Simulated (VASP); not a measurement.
**LaMnIn: band structure with RPBE**

The system is LaMnIn.

```xyz
3
Lattice="4.5933 0.0000 0.0000 -2.2967 3.9779 0.0000 0.0000 0.0000 4.0966" Properties=species:S:1:pos:R:3 pbc="T T T"
La   -0.0183   -0.0417    0.0213
In    0.0095    2.6755    2.0624
Mn    2.2896    1.3375    2.0574
```

The cell comes from a database or a generator and needn't be the stable form of this composition.

The cell isn't the ideal one: atoms moved at random, drawn with an rms of 0.05 Å.

```yaml
Program: VASP 6.6.1
Task: band structure
Functional: RPBE
Potentials_or_basis: VASP PAW PBE potentials, release 54 (La, In, Mn)
Cutoff: 500 eV
k_mesh: 7 × 7 × 7
Occupations: gaussian, width 0.1 eV
Spin: collinear spin, ferromagnetic start
Starting_moments: "[0.0, 0.0, 4.0] μB"
Further_INCAR_settings: ALGO = Normal; EDIFF = 1.00e-07; NBANDS = 22; ISYM = 0
```

```json
{"Band gap along the path": "none (metal or under the smearing width)", "Net moment": "3.13 μB per cell"}
```

Levels at the corners of the path, in eV from the Fermi level:
Spin up:
| point | band 9 | band 10 | band 11 | band 12 | band 13 | band 14 | band 15 | band 16 |
| --- | --- | --- | --- | --- | --- | --- | --- | --- |
| Γ | -2.62 | -2.57 | -0.03 | 0.00 | 0.57 | 1.47 | 1.70 | 2.07 |
| M | -2.67 | -2.64 | -2.41 | 0.27 | 0.60 | 0.89 | 1.98 | 2.04 |
| K | -2.67 | -2.47 | -2.11 | -2.06 | 1.51 | 1.64 | 1.83 | 1.84 |
| Γ | -2.62 | -2.57 | -0.03 | 0.00 | 0.57 | 1.47 | 1.70 | 2.07 |
| A | -2.75 | -2.74 | -2.00 | 1.30 | 1.40 | 1.64 | 1.73 | 1.75 |
| L | -2.59 | -2.25 | -1.74 | -1.18 | -0.60 | 0.40 | 2.06 | 2.10 |
| H | -2.52 | -2.40 | -2.02 | -0.50 | -0.12 | 0.28 | 2.06 | 2.08 |
| A | -2.75 | -2.74 | -2.00 | 1.30 | 1.40 | 1.64 | 1.73 | 1.75 |
| L | -2.59 | -2.25 | -1.74 | -1.18 | -0.60 | 0.40 | 2.06 | 2.10 |
| M | -2.67 | -2.64 | -2.41 | 0.27 | 0.60 | 0.89 | 1.98 | 2.04 |
| K | -2.67 | -2.47 | -2.11 | -2.06 | 1.51 | 1.64 | 1.83 | 1.84 |
| H | -2.52 | -2.40 | -2.02 | -0.50 | -0.12 | 0.28 | 2.06 | 2.08 |
Spin down:
```tsv
point	band 6	band 7	band 8	band 9	band 10	band 11	band 12	band 13
Γ	-1.42	-1.29	-1.24	0.49	0.57	0.76	0.79	0.93
M	-3.49	-1.34	-0.32	-0.18	0.37	0.44	0.94	1.70
K	-2.53	-2.52	-0.63	-0.28	0.30	0.84	0.89	1.74
Γ	-1.42	-1.29	-1.24	0.49	0.57	0.76	0.79	0.93
A	-3.21	-1.41	-1.28	-0.26	-0.22	1.05	1.48	1.58
L	-1.92	-1.81	-1.15	0.00	0.45	0.49	0.52	1.13
H	-3.08	-1.42	-0.04	-0.03	0.14	0.40	0.71	1.05
A	-3.21	-1.41	-1.28	-0.26	-0.22	1.05	1.48	1.58
L	-1.92	-1.81	-1.15	0.00	0.45	0.49	0.52	1.13
M	-3.49	-1.34	-0.32	-0.18	0.37	0.44	0.94	1.70
K	-2.53	-2.52	-0.63	-0.28	0.30	0.84	0.89	1.74
H	-3.08	-1.42	-0.04	-0.03	0.14	0.40	0.71	1.05
```

It took 26 min on 1 thread of Intel(R) Xeon(R) Platinum 8175M CPU @ 2.50GHz (Skylake/Cascade Lake) (shared host), peak memory 0.3 GiB.

Caveat: the log is that of the step along the path at fixed density, whose energy, stress, charges and moments have no meaning; spin-orbit coupling is left out, which moves the levels of the heavy elements.
